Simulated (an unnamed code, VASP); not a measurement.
## AlPt: VASP beside the unnamed code

Wanted: the spread between two codes on one cell, functional and k mesh. The two relaxations start from unlike cells of this crystal (the structure described is the unnamed code's start), so only their ends are compared.

Main program and level: unnamed code; plane waves, with VASP 6.6.1 beside it; PBEsol.

### Step 1. Set-up

The structure is cubic, space group Pm-3m (No. 221). The conventional cell has a = 3.092 Å, b = 3.092 Å, c = 3.092 Å, α = 90.00°, β = 90.00°, γ = 90.00°. Al has 8 Pt at 2.68 Å nearest. Nearest to Pt lie 8 Al at 2.68 Å. Farther neighbours are not listed.

### Step 2. VASP: relaxation of cell and atoms, PBEsol

The relaxed volume is the usual yardstick between codes: in a stiff, nearly cubic crystal its relative difference is about their pressure difference at one cell divided by the bulk modulus.

Lines of VASP's logs that name or quote its potential files are left out.

INCAR

```
SYSTEM = AlPt
PREC = Accurate
ENCUT = 500
EDIFF = 1E-07
NELM = 120
ISMEAR = 0
SIGMA = 0.1
LREAL = .FALSE.
ALGO = Normal
GGA = PS
NBANDS = 12
LASPH = .TRUE.
LORBIT = 11
LWAVE = .FALSE.
LCHARG = .FALSE.
ISIF = 3
IBRION = 2
NSW = 80
EDIFFG = -0.005
GGA_COMPAT = .FALSE.
NELMIN = 4
KPAR = 2
```

POSCAR

```
AlPt
1.0
    3.0595694718      0.0000000000      0.0000000000
    0.0000000000      3.0595694718      0.0000000000
    0.0000000000      0.0000000000      3.0595694718
Al Pt
1 1
Direct
    0.0000000000      0.0000000000      0.0000000000
    0.5000000000      0.5000000000      0.5000000000
```

KPOINTS

```
Automatic mesh
0
Gamma
14 14 14
0 0 0
```

The projector-augmented-wave data sets are Al and Pt (PBE family, release 64).

The run is started by

```bash
> mpirun -np 2 vasp_std
```

Numbers of over 12 decimals in the logs are rounded to 6 here.

What it wrote:

```text
[banner, memory and clock lines left out]
running    2 mpi-ranks, on    1 nodes
 distrk:  each k-point on    1 cores,    2 groups
 distr:  one band on    1 cores,    1 groups

 POSCAR found type information on POSCAR AlPt
 POSCAR found :  2 types and       2 ions
|                                                                             |
|               ----> ADVICE to this user running VASP <----                  |
|                                                                             |
|     You enforced a specific xc type in the INCAR file but a different       |
|     [... a line on the potential file left out ...]
|     I HOPE YOU KNOW WHAT YOU ARE DOING!                                     |
|                                                                             |

 LDA part: xc-table for (Slater+PW92), standard interpolation
 POSCAR, INCAR and KPOINTS ok, starting setup
 FFT: planning ... GRIDC
 FFT: planning ... GRID_SOFT
 FFT: planning ... GRID
 WAVECAR not read
 entering main loop
       N       E                     dE             d eps       ncg     rms          rms(c)
DAV:   1     0.428488089787E+02    0.42849E+02   -0.55854E+03  2952   0.870E+02
DAV:   2    -0.122722208305E+02   -0.55121E+02   -0.50638E+02  3268   0.177E+02
DAV:   3    -0.135206997814E+02   -0.12485E+01   -0.12401E+01  3456   0.252E+01
DAV:   4    -0.135275191188E+02   -0.68193E-02   -0.68187E-02  3180   0.229E+00
DAV:   5    -0.135275910663E+02   -0.71947E-04   -0.71949E-04  3420   0.240E-01    0.113E+01
DAV:   6    -0.130084034810E+02    0.51919E+00   -0.23481E+00  3020   0.124E+01    0.425E+00
DAV:   7    -0.129558629204E+02    0.52541E-01   -0.61771E-02  3068   0.211E+00    0.253E+00
DAV:   8    -0.129340958862E+02    0.21767E-01   -0.17874E-02  3248   0.102E+00    0.258E-01
DAV:   9    -0.129340195901E+02    0.76296E-04   -0.33925E-04  3252   0.135E-01    0.910E-02
DAV:  10    -0.129340129415E+02    0.66485E-05   -0.36647E-05  3228   0.575E-02    0.937E-03
DAV:  11    -0.129340129868E+02   -0.45290E-07   -0.84406E-07  3300   0.772E-03
   1 F= -.12934013E+02 E0= -.12931845E+02  d E =-.129340E+02
 curvature:   0.00 expect dE= 0.000E+00 dE for cont linesearch  0.000E+00
 trial: gam= 0.00000 g(F)=  0.000E+00 g(S)=  0.857E-05 ort = 0.000E+00 (trialstep = 0.100E+01)
 search vector abs. value=  0.857E-05
 bond charge predicted
       N       E                     dE             d eps       ncg     rms          rms(c)
DAV:   1    -0.129340915549E+02   -0.78613E-04   -0.12931E-03  3020   0.344E-01    0.604E-02
DAV:   2    -0.129340118146E+02    0.79740E-04   -0.42101E-04  2984   0.169E-01    0.146E-02
DAV:   3    -0.129340095843E+02    0.22303E-05   -0.65908E-06  3012   0.228E-02    0.823E-03
DAV:   4    -0.129340087434E+02    0.84094E-06   -0.12434E-06  3148   0.611E-03    0.168E-03
DAV:   5    -0.129340087087E+02    0.34645E-07   -0.52474E-08  1680   0.177E-03
   2 F= -.12934009E+02 E0= -.12931842E+02  d E =0.427811E-05
 trial-energy change:    0.000004  1 .order    0.000003   -0.000009    0.000015
 step:   0.3020(harm=  0.3685)  dis= 0.00000  next Energy=   -12.934014 (dE=-0.126E-05)
 bond charge predicted
       N       E                     dE             d eps       ncg     rms          rms(c)
DAV:   1    -0.129340533179E+02   -0.44575E-04   -0.63063E-04  2988   0.240E-01    0.422E-02
DAV:   2    -0.129340144346E+02    0.38883E-04   -0.20502E-04  2960   0.118E-01    0.992E-03
DAV:   3    -0.129340137258E+02    0.70884E-06   -0.31980E-06  2964   0.159E-02    0.550E-03
DAV:   4    -0.129340138214E+02   -0.95640E-07   -0.59093E-07  3088   0.423E-03
   3 F= -.12934014E+02 E0= -.12931846E+02  d E =-.834584E-06
 curvature:  -0.18 expect dE=-0.646E-09 dE for cont linesearch -0.646E-09
 trial: gam=-0.01993 g(F)=  0.404E-67 g(S)=  0.355E-08 ort = 0.174E-06 (trialstep = 0.860E+00)
 search vector abs. value=  0.101E-09
 reached required accuracy - stopping structural energy minimisation
```

OUTCAR, selected parts (step 2):

```text
ion  position               nearest neighbor table
   1  0.000  0.000  0.000-   2 2.65   2 2.65   2 2.65   2 2.65   2 2.65   2 2.65   2 2.65   2 2.65

  LATTYP: Found a simple cubic cell.
 ALAT       =     3.0595694718

 Subroutine GETGRP returns: Found 48 space group operations
 (whereof 48 operations were pure point group operations)

The static configuration has the point symmetry O_h .

 Found    120 irreducible k-points:

   k-points           NKPTS =    120   k-points in BZ     NKDIM =    120   number of bands    NBANDS=     12

   dimension x,y,z NGX =    24 NGY =   24 NGZ =   24
   dimension x,y,z NGXF=    48 NGYF=   48 NGZF=   48

   ENCUT  =  500.0 eV  36.75 Ry    6.06 a.u.   5.58  5.58  5.58*2*pi/ulx,y,z

   NELECT =      13.0000    total number of electrons

 k-points in reciprocal lattice and weights: Automatic mesh
   0.00000000  0.00000000  0.00000000       0.000
   0.07142857  0.00000000  0.00000000       0.002
   0.14285714  0.00000000  0.00000000       0.002
   0.21428571  0.00000000  0.00000000       0.002
   0.28571429  0.00000000  0.00000000       0.002
   0.35714286  0.00000000  0.00000000       0.002
   0.42857143  0.00000000  0.00000000       0.002
   0.50000000  0.00000000  0.00000000       0.001
   0.07142857  0.07142857  0.00000000       0.004
[...]
0.50000000  0.50000000  0.42857143       0.002
   0.50000000  0.50000000  0.50000000       0.000

 average (electrostatic) potential at core
       1 -69.5555       2 -63.2649

 E-fermi :  11.1160

 k-point     1 :       0.0000    0.0000    0.0000
  band No.  band energies     occupation
    ...
      2       5.2916      2.00000
      3       5.2916      2.00000
      4       8.4122      2.00000
      5       8.4122      2.00000
      6       8.4122      2.00000
      7      15.0222      0.00000
      8      15.0222      0.00000
      9      15.0222      0.00000
     10      20.2715      0.00000
     11      20.2715      0.00000
    ...

 k-point     2 :       0.0714    0.0000    0.0000
  band No.  band energies     occupation
    ...
      2       5.3191      2.00000
      3       5.3280      2.00000
      4       8.3149      2.00000
      5       8.3149      2.00000
      6       8.4221      2.00000
      7      14.4503      0.00000
      8      15.1989      0.00000
      9      15.1989      0.00000
     10      20.0782      0.00000
     11      20.5368      0.00000
    ...

 k-point     3 :       0.1429    0.0000    0.0000
  band No.  band energies     occupation
    ...
      2       5.3974      2.00000
      3       5.4149      2.00000
      4       8.0616      2.00000
      5       8.0616      2.00000
      6       8.4501      2.00000
      7      13.2614      0.00000
      8      15.6898      0.00000
      9      15.6898      0.00000
     10      19.5716      0.00000
     11      20.7626      0.00000
    ...

  Total        0.0002213      0.0002213      0.0002213      0.0000000      0.0000000      0.0000000
  in kB        0.0123795      0.0123795      0.0123795      0.0000000      0.0000000      0.0000000
  external PRESSURE =       0.0123795 kB  Pullay stress =       0.0000000 kB

  energy-cutoff  :      500.00
  volume of cell :       28.65
      direct lattice vectors                 reciprocal lattice vectors
     3.059811971  0.000000000  0.000000000     0.326817468  0.000000000  0.000000000
    -0.000000000  3.059811971  0.000000000    -0.000000000  0.326817468 -0.000000000
    -0.000000000  0.000000000  3.059811971    -0.000000000 -0.000000000  0.326817468

 POSITION                                       TOTAL-FORCE (eV/Angst)
 -----------------------------------------------------------------------------------
      0.00000      0.00000      0.00000        -0.000000      0.000000      0.000000
      1.52991      1.52991      1.52991         0.000000      0.000000      0.000000
 -----------------------------------------------------------------------------------
    total drift:                                0.000000     -0.000000     -0.000000

  FREE ENERGIE OF THE ION-ELECTRON SYSTEM (eV)
  ---------------------------------------------------
  free  energy   TOTEN  =       -12.9340138214 eV

  energy  without entropy=      -12.9296776092  energy(sigma->0) =      -12.93184572

 reached required accuracy - stopping structural energy minimisation

 total charge
# of ion       s       p       d       tot
------------------------------------------
    1        0.353   0.378   0.000   0.730
    2        0.692   0.625   8.225   9.542
--------------------------------------------------
tot          1.045   1.003   8.225  10.272

[... 3 further parts left out ...]
```

The PAW data sets were made with PBE, which is usual practice but a small mismatch for other functionals. The run keeps the 48 symmetry operations of its start, so it cannot find a distortion of lower symmetry.

### Step 3. The unnamed code: relaxation of cell and atoms, PBEsol

The unnamed code runs on its PAW soft_1 files.

Its own start cell and the same functional, mesh and smearing now go to the unnamed code, which takes its cutoff from its data sets.

input.yaml

```yaml
crystal:
  lattice:
    - [3.091546, 0.0, 0.0]
    - [0.0, 3.091546, 0.0]
    - [0.0, 0.0, 3.091546]
  atoms:
    - { symbol: Al, position: [0.0, 0.0, 0.0] }
    - { symbol: Pt, position: [0.5, 0.5, 0.5] }
kpoints:
  mp_grid: { grid: [14, 14, 14] }
hamiltonian:
  xc: pbesol
  pseudopotentials: { kind: paw, paw: { folder: soft_1 }, xc_functional: pbe }
scf:
  occupations: { method: gaussian, width: 0.1 }
output:
  forces: true
  stress: true
  eigenvalues: true
  write_density: true
  write_potential: true
  elf: true
  volumetric_format: npy
relax:
  adjacent_minimum: "off"
  f_tol: 0.005
  max_steps: 80
  cell: { stress_tol: 0.05 }
```

The run is started by

```bash
> dft run input.yaml --threads 4 --pin off --max-ram 10240MiB --backend cpu --events-out ev --progress --plain --runs-dir out
```

What it wrote:

```text
Engine: dft, x86_64-unknown-linux-gnu
Pseudopotentials: kind: paw
Pseudopotential: Al, paw, valence charge 3, recommended cutoff 420 eV (normal), soft_1/Al.paw
Pseudopotential: Pt, paw, valence charge 18, recommended cutoff 420 eV (normal), soft_1/Pt.paw
Functional definition: PBEsol
  exchange = pbesol_x
  correlation = pbesol_c
Crystal: 2 atoms, lattice volume = 29.548 Å³
Basis set: ecut = 420 eV, 587 PW (Γ), exchange–correlation on 48×48×48 points (8 copies of the dense FFT grid, shifted against one another)
Bands: 15, of which v1, the nominal top of the filled ones, is band 11 counted from 1 (10 counted from 0)
Symmetry: 48 space group operations
Space group: Pm-3m (ITA 221), of the structure as read, at distance tolerance 3.1e-5 Å
k-points: 120 of 2744
Non-local potential: Al, projectors of the file, l = 0: 2, l = 1: 2, l = 2: 1
Non-local potential: Pt, projectors of the file, l = 0: 3, l = 1: 2, l = 2: 2, l = 3: 1
PAW form: soft (Blöchl's): semilocal exchange-correlation on the pseudo side does not see the compensation charge
PAW frozen core: Al, regenerated for the run's functional, and the local potential with it (the file was generated under x = pbe(κ = 0.804, μ = 0.219515), c = pbe(β = 0.066725))
PAW frozen core: Pt, regenerated for the run's functional, and the local potential with it (the file was generated under x = pbe(κ = 0.804, μ = 0.219515), c = pbe(β = 0.066725))
PAW one-centre angular grid: Al, 110 points (default); XC on 64 Gauss nodes
PAW one-centre angular grid: Pt, 590 points (default); XC on 64 Gauss nodes
Initial density: superposition of atomic densities (chi_scale 0.1, normalization cell, long waves kept (reshape's long-wave potential 0.00 eV rms))
Initial wavefunctions: pseudopotential atomic-orbital guess
Functional: x = pbesol(κ = 0.804, μ = 0.123457), c = pbesol(β = 0.046)
SCF iter   1: F=—  HF=-12912.561801 eV  |F-HF|=—  |Δ(HF+E_count)|=         —  Δρ=9.21e-2  dr2=3.05e0  ethr=3.10e-3  ⟨swp⟩=4.4  Hψ=8488  notcnv=0
preconditioner: auto → none  [metal: Δε(μ)=0.019 eV  Ē_g=9.819 eV  σ=0.100 eV  W_gap=0.11  n_scr=6 (ndim 8)  ℏωp=24.6 eV  f_vac=0.000  D(μ)=1.11/eV (n_scr^D=6)  sad-step TF]
SCF iter   2: F=—  HF=-12912.073281 eV  |F-HF|=—  |Δ(HF+E_count)|=   4.89e-1  Δρ=5.54e-2  dr2=1.14e0  ethr=3.10e-3  ⟨swp⟩=2.2  Hψ=3377  notcnv=0  defer=37
SCF iter   3: F=—  HF=-12911.786497 eV  |F-HF|=—  |Δ(HF+E_count)|=   2.87e-1  Δρ=4.25e-3  dr2=6.92e-3  ethr=3.10e-3  ⟨swp⟩=2.0  Hψ=2897  notcnv=0  defer=37
SCF iter   4: F=—  HF=-12911.784990 eV  |F-HF|=—  |Δ(HF+E_count)|=   1.51e-3  Δρ=4.27e-4  dr2=3.68e-5  ethr=3.29e-5  ⟨swp⟩=1.1  Hψ=2780  notcnv=0  defer=38
SCF iter   5: F=—  HF=-12911.784981 eV  |F-HF|=—  |Δ(HF+E_count)|=   8.98e-6  Δρ=1.15e-4  dr2=3.05e-6  ethr=1.75e-7  ⟨swp⟩=2.2  Hψ=2775  notcnv=0  defer=38
SCF iter   6: F=-12911.784980 eV  HF=-12911.784981 eV  |F-HF|=7.26e-9  |Δ(HF+E_count)|=   5.95e-7  Δρ=7.01e-6  dr2=9.96e-9  ethr=4.76e-10  ⟨swp⟩=7.1  Hψ=10822  notcnv=0
SCF 1 converged in 6 iterations: F = -12911.784980 eV  dr2 = 9.96e-9
  greatest PAW one-centre occupation: 1.000 electrons in one spin orbital (limit 2), on the Pt atom at site 1 (counted from 0), in its partial waves of l = 0
relax step   1: F+E_penalty+E_count = -12911.78498049 eV  Δ(F+E_penalty+E_count) = +0.000e0 eV  max|allowed force component| = 4.207e-30 eV/Å  Δτ_max = 0.0000 Å  P = -5.772 GPa  Ω = 29.548 Å³  (6 SCF iters, dr2 threshold 1.00e-7 eV, accepted)
[...]
relax step   2: F+E_penalty+E_count = -12911.79308614 eV  Δ(F+E_penalty+E_count) = -8.106e-3 eV  max|allowed force component| = 1.913e-29 eV/Å  Δτ_max = 0.0000 Å  P = +4.694 GPa  Ω = 28.020 Å³  energy of the carried Pulay correction = +4.403e-4 eV  (6 SCF iters, dr2 threshold 2.00e-7 eV, accepted)
[...]
relax step   3: F+E_penalty+E_count = -12911.80187582 eV  Δ(F+E_penalty+E_count) = -8.790e-3 eV  max|allowed force component| = 2.087e-30 eV/Å  Δτ_max = 0.0000 Å  P = -0.256 GPa  Ω = 28.686 Å³  energy of the carried Pulay correction = +2.457e-4 eV  (6 SCF iters, dr2 threshold 2.00e-7 eV, accepted)
[...]
relax step   4: F+E_penalty+E_count = -12911.80191571 eV  Δ(F+E_penalty+E_count) = -3.989e-5 eV  max|allowed force component| = 3.229e-30 eV/Å  Δτ_max = 0.0000 Å  P = -0.002 GPa  Ω = 28.649 Å³  energy of the carried Pulay correction = +2.563e-4 eV  (6 SCF iters, dr2 threshold 1.64e-7 eV, accepted)
[...]
relax step   5: F+E_penalty+E_count = -12911.80165014 eV  Δ(F+E_penalty+E_count) = +2.656e-4 eV  max|allowed force component| = 5.391e-30 eV/Å  Δτ_max = 0.0000 Å  P = +0.000 GPa  Ω = 28.649 Å³  stress off target by 1.10e-4 GPa  SCF on the basis re-selected at this cell (its energy is not comparable with the rows above)  (6 SCF iters)
basis re-selected at this cell: Δ(F+E_penalty+E_count) = +2.656e-4 eV, ΔP = +0.002 GPa vs the last step (what re-selecting the basis moved, of the pressure what is left beyond the Pulay correction that the steps carried, after the strain that the cell walked since its last selection, with what the two solves' SCF thresholds leave and, on support functions, any second-order correction that the steps lacked; it is no m [...]
SCF converged after 6 iterations
Free energy (F): -12911.801650 eV
Harris-Foulkes:  -12911.801650 eV  (|F-HF|=7.28e-12)
Internal energy: -12911.797326 eV  (E = F + TS)
E sigma→0 (E₀):  -12911.799488 eV
Entropy (-TS):   -0.004324 eV (-2.162 meV/atom)
Fermi energy:    17.448765 eV
--- Per-component energies (eV) ---
  E_band       = -211.452645
  E_kinetic    = 624.299706
  E_local      = -2079.875552  (includes V_loc(G=0)·N_el)
  E_nonlocal   = 216.411516
  E_hartree    = 827.747623
  E_xc         = -270.673701
  E_vxc        = -303.259551  (∫ρ·V_xc dr)
  E_paw        = -9803.083600  (= ΣΔE_a)
  E_vpaw       = -324.525100  (= ΣTr[D̂ρ^β])
  E_aug_tail   = 0.001088  (compensation charges beyond the density's cutoff)
  E_ewald      = -2426.930577
  E_core_change = 0.306170  (= ΣΔE_core)
  E_smearing   = -0.004324  (= −TS)
  E_closure    = -0.000000  (closes the sum)
  Σ components = -12911.801650   (vs F -12911.801650, Δ=0.00e0)
--- Forces (eV/Å), atoms counted from 1 ---
  atom   1  Al     0.00000000     0.00000000    -0.00000000
  atom   2  Pt    -0.00000000     0.00000000     0.00000000
  max |Σ_I F_I| component: 1.03e-29 eV/Å
--- Stress (GPa, compression-positive) ---
        0.000110       0.000000      -0.000000
        0.000000       0.000110      -0.000000
       -0.000000      -0.000000       0.000110
  P = ⅓ Tr σ = 0.0001 GPa (0.001 kbar)
--- Band table (eV; the first three rows and the last of 120) ---
  k-point 0: bands = [... 7 lower, 14.7425, 14.7425, 14.7425, 21.3572, 21.3572, 21.3572, 26.5587, 26.5587]
  k-point 1: bands = [... 7 lower, 14.6452, 14.6452, 14.7525, 20.7847, 21.5334, 21.5334, 26.3677, 26.8291]
  k-point 2: bands = [... 7 lower, 14.3919, 14.3919, 14.7805, 19.5957, 22.0231, 22.0231, 25.8661, 27.0652]
  k-point 119: bands = [... 7 lower, 16.1078, 16.1078, 18.1858, 19.1793, 19.1793, 19.1793, 22.4321, 23.6544]
--- Relaxed structure (4 steps of the walk, 4 accepted, 1 SCFs on fresh bases) ---
  F+E_penalty+E_count = -12911.80165014 eV   max|allowed force component| = 5.391e-30 eV/Å   (the final SCF, on the basis selected at the relaxed cell)
  cell:  # Å, volume = 28.6491 Å³
    - [3.059876, 0, 0]
    - [0, 3.059876, 0.0]
    - [0, 0, 3.059876]
  atoms:
    - { symbol: Al, position: [0, 0, 0] }
    - { symbol: Pt, position: [0.5, 0.5, 0.5] }
```

Elapsed: 3.2 s, on 4 threads of Intel Xeon Platinum 8488C (Sapphire Rapids), shared host; peak memory 0.43 GiB.

### Step 4. Differences

Known differences besides the potentials themselves: the data sets hold 21 valence electrons in the unnamed code (on its PAW soft_1 files) and 13 in VASP; the cutoff is 420 eV in the unnamed code and 500 eV in VASP; the unnamed code makes its cores anew for this functional, VASP keeps those of its PBE data sets; the unnamed code adds a Pulay correction to the stress that steers its cell, VASP none. Total energies have different zeros and are not compared.

Both answers:

| quantity | unnamed code | VASP | difference |
| --- | --- | --- | --- |
| volume (Å³) | 28.65 | 28.65 | +0.01 % |
| edge a after relaxation, in the typed setting (Å) | 3.060 | 3.060 | +0.00 % |

### Step 5. Summary of results

* difference in volume (relaxation of cell and atoms, PBEsol): 0.0063 %

The difference in volume is 0.0063 % (relaxation of cell and atoms, PBEsol), within the 1.2 % picked in this series as the mark of a large difference, as far as the stopping tolerances let one tell. The data sets hold unlike numbers of valence electrons (21 in the unnamed code and 13 in VASP), so part of the differences may come from the potentials. Such differences can come from data sets, numerical settings and the points named under the comparisons, not from the functional's error against experiment.

[Lines on the potential files, build, host, timing and source positions are cut from VASP's logs without a mark.]

[Logs are printed without paths, hosts, clocks, repeated set-up lines and the standing remarks that a program may print on its own settings, such as how far it seeks lower states.]

[Hosts, paths, dates, database ids (printed as entryN), source tags and the programs' standing remarks are cut or masked in the printed files.]

[VASP runs that did not converge can be left out without a line of their own.]
